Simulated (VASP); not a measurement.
# GaP (I-4m2) in VASP: single point with LDA

Aim: the single point of GaP with LDA.

All numbers are computed with VASP 6.6.1; they aren't measurements. Logs are shortened: lines on timing, memory, paths and dates and some standing lists are left out, and cuts for length are marked.

**1. The cell of the first run**

It takes space group I-4m2 (No. 119, tetragonal). Conventional cell: a = 3.777 Å, b = 3.777 Å, c = 5.537 Å, α = 90.00°, β = 90.00°, γ = 90.00°. Within 3.1 Å of Ga (site symmetry -4m2) lie 4 P at 2.34 Å. Within 3.1 Å of P (site symmetry -4m2) lie 4 Ga at 2.34 Å.

**2. Single point, LDA (biaxial strain -2%)**

INCAR

```
PREC = Accurate
ENCUT = 520
EDIFF = 1E-6
ISMEAR = 0
SIGMA = 0.01
LREAL = F
LASPH = T
NELM = 100
ALGO = Normal
ISIF = 2
LWAVE = F
LCHARG = F
NBANDS = 16
LUSENCCL = F
```

KPOINTS

```
regular mesh
0
Gamma
  6 6 6
```

POSCAR

```
GaP
1.0
    0.0000000000      2.6707450000      2.7685711694
    2.6707450000      0.0000000000      2.7685711694
    2.6707450000      2.6707450000      0.0000000000
Ga P
1 1
Direct
    0.0000000000      0.0000000000      0.0000000000
    0.7500000000      0.7500000000      0.7500000000
```

Potentials or basis: VASP PAW LDA potentials, release 64 (Ga_d, P).

Run with:

```console
$ cat potpaw_LDA.64/Ga_d/POTCAR potpaw_LDA.64/P/POTCAR > POTCAR
$ mpirun -np 1 vasp_std > vasp.out
```

OUTCAR:

```text
PREC = Accurate
   ENCUT = 520
   EDIFF = 1E-6
   ISMEAR = 0
   LREAL = F
   LASPH = T
   NELM = 100
   ISIF = 2

 ion  position               nearest neighbor table
   1  0.000  0.000  0.000-   2 2.34   2 2.34   2 2.34   2 2.34
   2  0.750  0.750  0.750-   1 2.34   1 2.34   1 2.34   1 2.34

  LATTYP: Found a body centered tetragonal cell.
 ALAT       =     3.7770038006
 C/A-ratio  =     1.4660145001

  Lattice vectors:

 A1 = (  -2.6707450000,   0.0000000000,   2.7685711694)
 A2 = (   2.6707450000,   0.0000000000,   2.7685711694)
 A3 = (   0.0000000000,   2.6707450000,  -2.7685711694)

Analysis of symmetry for initial positions (statically):
=====================================================================
 Subroutine PRICEL returns:
 Original cell was already a primitive cell.

 Routine SETGRP: Setting up the symmetry group for a
 body centered tetragonal supercell.

 Subroutine GETGRP returns: Found  8 space group operations
 (whereof  8 operations were pure point group operations)
 out of a pool of 16 trial point group operations.

The static configuration has the point symmetry D_2d.

Analysis of symmetry for dynamics (positions and initial velocities):
=====================================================================
 Subroutine PRICEL returns:
 Original cell was already a primitive cell.

 Routine SETGRP: Setting up the symmetry group for a
 body centered tetragonal supercell.

 Subroutine GETGRP returns: Found  8 space group operations
 (whereof  8 operations were pure point group operations)
 out of a pool of 16 trial point group operations.

The dynamic configuration has the point symmetry D_2d.

 Subroutine INISYM returns: Found  8 space group operations
 (whereof  8 operations are pure point group operations),
 and found     1 'primitive' translations

----------------------------------------------------------------------------------------

                                     Primitive cell

  volume of cell :      39.4958

  direct lattice vectors                    reciprocal lattice vectors
     0.000000000  2.670745000  2.768571169    -0.187213680  0.187213680  0.180598572
     2.670745000  0.000000000  2.768571169     0.187213680 -0.187213680  0.180598572
     2.670745000  2.670745000  0.000000000     0.187213680  0.187213680 -0.180598572

  length of vectors
     3.846799342  3.846799342  3.777003801     0.320489888  0.320489888  0.320489888

  position of ions in fractional coordinates (direct lattice)
     0.000000000  0.000000000  0.000000000
     0.750000000  0.750000000  0.750000000

  ion indices of the primitive-cell ions
   primitive index   ion index
                 1           1
                 2           2

----------------------------------------------------------------------------------------

 KPOINTS: regular mesh

Automatic generation of k-mesh.
 Grid dimensions read from file:
 generate k-points for:    6    6    6

 Generating k-lattice:

  Cartesian coordinates                     Fractional coordinates (reciprocal lattice)
    -0.031202280  0.031202280  0.030099762     0.166666667 -0.000000000  0.000000000
     0.031202280 -0.031202280  0.030099762    -0.000000000  0.166666667  0.000000000
     0.031202280  0.031202280 -0.030099762     0.000000000  0.000000000  0.166666667

  Length of vectors
     0.053414981  0.053414981  0.053414981

  Shift w.r.t. Gamma in fractional coordinates (k-lattice)
     0.000000000  0.000000000  0.000000000

 Subroutine IBZKPT returns following result:
 ===========================================

 Found     30 irreducible k-points:

 Following reciprocal coordinates:
            Coordinates               Weight
  0.000000  0.000000  0.000000      1.000000
  0.166667  0.000000  0.000000      8.000000
  0.333333  0.000000  0.000000      8.000000
  0.500000  0.000000  0.000000      4.000000
  0.166667  0.166667  0.000000      2.000000
  0.333333  0.166667  0.000000      8.000000
[... 16 lines left out ...]
  0.333333  0.000000  0.333333      4.000000
  0.500000  0.000000  0.333333     16.000000
 [... further k-points ...]
   k-points           NKPTS =     30   k-points in BZ     NKDIM =     30   number of bands    NBANDS=     16
   number of dos      NEDOS =    301   number of ions     NIONS =      2
   total plane-waves  NPLWV =  25200
   dimension x,y,z NGX =    30 NGY =   30 NGZ =   28
   dimension x,y,z NGXF=    60 NGYF=   60 NGZF=   56
   ions per type =               1   1
   NGX,Y,Z   is equivalent  to a cutoff of  12.97, 12.97, 12.32 a.u.
   NGXF,Y,Z  is equivalent  to a cutoff of  25.93, 25.93, 24.65 a.u.
 SYSTEM =  unknown system
   PREC   = accura    normal or accurate (medium, high low for compatibility)
   ISTART =      0    job   : 0-new  1-cont  2-samecut
   ICHARG =      2    charge: 1-file 2-atom 10-const
   ISPIN  =      1    spin polarized calculation?
   LNONCOLLINEAR =      F non collinear calculations
   LSORBIT =      F    spin-orbit coupling
   LASPH  =      T    aspherical Exc in radial PAW
   ENCUT  =  520.0 eV  38.22 Ry    6.18 a.u.   7.15  7.15  7.02*2*pi/ulx,y,z
   NELM   =    100;   NELMIN=  2; NELMDL= -5     # of ELM steps
   EDIFF  = 0.1E-05   stopping-criterion for ELM
   LREAL  =      F    real-space projection
   EDIFFG = 0.1E-04   stopping-criterion for IOM
   NSW    =      0    number of steps for IOM
   IBRION =     -1    ionic relax: 0-MD 1-quasi-New 2-CG
   NFREE  =      0    steps in history (QN), initial steepest desc. (CG)
   ISIF   =      2    stress and relaxation
   ISYM   =      2    0-nonsym 1-usesym 2-fastsym
   POTIM  = 0.5000    time-step for ionic-motion
   TEBEG  =    0.0;   TEEND  =   0.0 temperature during run
   PSTRESS=    0.0 pullay stress
   NELECT =      18.0000    total number of electrons
   NUPDOWN=      -1.0000    fix difference up-down
   EMIN   =  10.00;   EMAX   =-10.00  energy-range for DOS
   EFERMI =   0.00;   METHOD = LEGACY
   ISMEAR =     0;   SIGMA  =   0.01  broadening in eV -4-tet -1-fermi 0-gaus
   EFERMI_NEDOS =   21; number of points for ismear=-14 and -15
   IALGO  =     38    algorithm
   IMIX   =      4    mixing-type and parameters
     AMIX     =   0.40;   BMIX     =  1.00
     AMIX_MAG =   1.60;   BMIX_MAG =  1.00
  volume/ion in A,a.u.               =      19.75       133.27
  Fermi-wavevector in a.u.,A,eV,Ry     =   1.259840  2.380753 21.595133  1.587198
  Thomas-Fermi vector in A             =   2.393380
   LORBIT       =      0    0 simple, 1 ext, 2 COOP (PROOUT), +10 PAW based schemes
   GGA     = CA    functional components
   LHFCALC =     F    Hartree Fock is set to
   AEXX    =    0.0000 exact exchange contribution
   IVDW    =     0    specifies the selected vdW correction
   LEPSILON=     F    determine dielectric tensor
   LRPA    =     F    only Hartree local field effects (RPA)
 non-spin polarized calculation
 Gauss-broadening in eV      SIGMA  =   0.01
  energy-cutoff  :      520.00
  volume of cell :       39.50
 maximum number of plane-waves:      1078
 NGX is ok and might be reduce to    30
   NGX = 15   NGY = 15   NGZ = 13

 number of electron      18.0000000 magnetization

 Free energy of the ion-electron system (eV)
  ---------------------------------------------------
  ext. energy  EPLUGINS =         0.00000000
  ---------------------------------------------------
  free energy    TOTEN  =       -10.42611030 eV

  energy without entropy =      -10.42611030  energy(sigma->0) =      -10.42611030

 E-fermi :   4.8906     XC(G=0): -10.2737

 val. band max:        4.8424794628   @ k =   0.0000   0.0000   0.0000
 cond. band min:       6.1283625479   @ k =   0.5000   0.0000   0.5000
 fundamental gap:      1.2858830851
 Fermi energy:         4.8905866529

 k-point     1 :       0.0000    0.0000    0.0000
  band No.  band energies     occupation
      1      -9.9961      2.00000
      2      -9.9856      2.00000
      3      -9.9856      2.00000
      4      -9.8858      2.00000
      5      -9.8828      2.00000
      6      -7.9270      2.00000
[... 8 lines left out ...]
     15      14.2487      0.00000
     16      14.9379      0.00000

 k-point     2 :       0.1667    0.0000    0.0000
  band No.  band energies     occupation
      1     -10.0128      2.00000
      2      -9.9837      2.00000
      3      -9.9774      2.00000
      4      -9.8864      2.00000
      5      -9.8818      2.00000
      6      -7.5592      2.00000
[... 8 lines left out ...]
     15      13.9247      0.00000
     16      14.6897      0.00000

 k-point     3 :       0.3333    0.0000    0.0000
  band No.  band energies     occupation
      1     -10.0534      2.00000
      2      -9.9708      2.00000
      3      -9.9642      2.00000
      4      -9.8844      2.00000
      5      -9.8762      2.00000
      6      -6.5730      2.00000
[... 8 lines left out ...]
     15      14.3853      0.00000
     16      14.6108      0.00000

 k-point     4 :       0.5000    0.0000    0.0000
  band No.  band energies     occupation
      1     -10.0721      2.00000
      2      -9.9663      2.00000
      3      -9.9597      2.00000
      4      -9.8812      2.00000
      5      -9.8711      2.00000
      6      -5.7595      2.00000
[... 8 lines left out ...]
     15      16.3600      0.00000
     16      16.6396      0.00000
[... 324 lines left out ...]
 k-point    22 :      -0.3333    0.5000    0.1667
  band No.  band energies     occupation
      1     -10.0938      2.00000
      2      -9.9405      2.00000
      3      -9.9246      2.00000
      4      -9.9015      2.00000
      5      -9.8746      2.00000
      6      -4.7981      2.00000
[... 8 lines left out ...]
     15      16.6371      0.00000
     16      18.4098      0.00000

 k-point    23 :       0.3333    0.0000    0.3333
  band No.  band energies     occupation
      1     -10.0839      2.00000
      2      -9.9403      2.00000
      3      -9.9369      2.00000
      4      -9.9152      2.00000
      5      -9.8644      2.00000
      6      -6.0588      2.00000
[... 8 lines left out ...]
     15      16.1133      0.00000
     16      19.2938      0.00000

 k-point    24 :       0.5000    0.0000    0.3333
  band No.  band energies     occupation
      1     -10.0949      2.00000
      2      -9.9364      2.00000
      3      -9.9294      2.00000
      4      -9.9143      2.00000
      5      -9.8637      2.00000
      6      -5.1377      2.00000
[... 8 lines left out ...]
     15      16.7278      0.00000
     16      18.2193      0.00000

 [... further k-points ...]
[... 5 lines left out ...]
  --------------------------------------------------------------------------------------
  -------------------------------------------------------------------------------------
  Total        0.0877201      0.0877201     -0.6540341      0.0000000      0.0000000      0.0000000
  in kB        3.5584359      3.5584359    -26.5314176      0.0000000      0.0000000      0.0000000
  external PRESSURE =      -6.4715153 kB  Pullay stress =       0.0000000 kB

 VOLUME and BASIS-vectors are now :
 -----------------------------------------------------------------------------
  energy-cutoff  :      520.00
  volume of cell :       39.50
      direct lattice vectors                 reciprocal lattice vectors
     0.000000000  2.670745000  2.768571169    -0.187213680  0.187213680  0.180598572
     2.670745000  0.000000000  2.768571169     0.187213680 -0.187213680  0.180598572
     2.670745000  2.670745000  0.000000000     0.187213680  0.187213680 -0.180598572

 POSITION                                       TOTAL-FORCE (eV/Angst)
 -----------------------------------------------------------------------------------
      0.00000      0.00000      0.00000         0.000000      0.000000      0.000000
      4.00612      4.00612      4.15286        -0.000000     -0.000000     -0.000000
 -----------------------------------------------------------------------------------
    total drift:                                0.000002      0.000002      0.000006

  FREE ENERGIE OF THE ION-ELECTRON SYSTEM (eV)
  ---------------------------------------------------
  free  energy   TOTEN  =       -10.4261102978 eV

  energy  without entropy=      -10.4261102978  energy(sigma->0) =      -10.42611030
```

Run time: 42 s. Hardware: 1 × NVIDIA H100 80GB with 1 thread of AMD EPYC 7R13 (Zen 3), shared host; peak memory 1.2 GiB.

Results:

- Free energy: -10.4261 eV
- Pressure: -0.6 GPa
- Band gap on the k mesh: 1.29 eV (least direct gap 1.76 eV)

Levels at points of the mesh, in eV from the valence-band top:
| k point | band 6 | band 7 | band 8 | band 9 | band 10 | band 11 | band 12 | band 13 |
| --- | --- | --- | --- | --- | --- | --- | --- | --- |
| (0.00, 0.00, 0.00) | -12.77 | -0.22 | 0.00 | 0.00 | 1.76 | 3.69 | 3.69 | 3.77 |
| (0.50, 0.00, 0.00) | -10.60 | -6.93 | -1.39 | -1.08 | 1.48 | 4.44 | 4.69 | 8.03 |
| (0.50, 0.50, 0.00) | -9.76 | -7.19 | -2.70 | -2.70 | 1.55 | 1.82 | 10.58 | 10.58 |
| (0.50, 0.00, 0.50) | -9.59 | -6.95 | -2.96 | -2.94 | 1.29 | 1.47 | 10.46 | 10.47 |

Caveat: the cell differs from its parent crystal (biaxial strain -2%); the stress differs between the axes, so the cell is off its rest shape. A k mesh can miss the band edges.
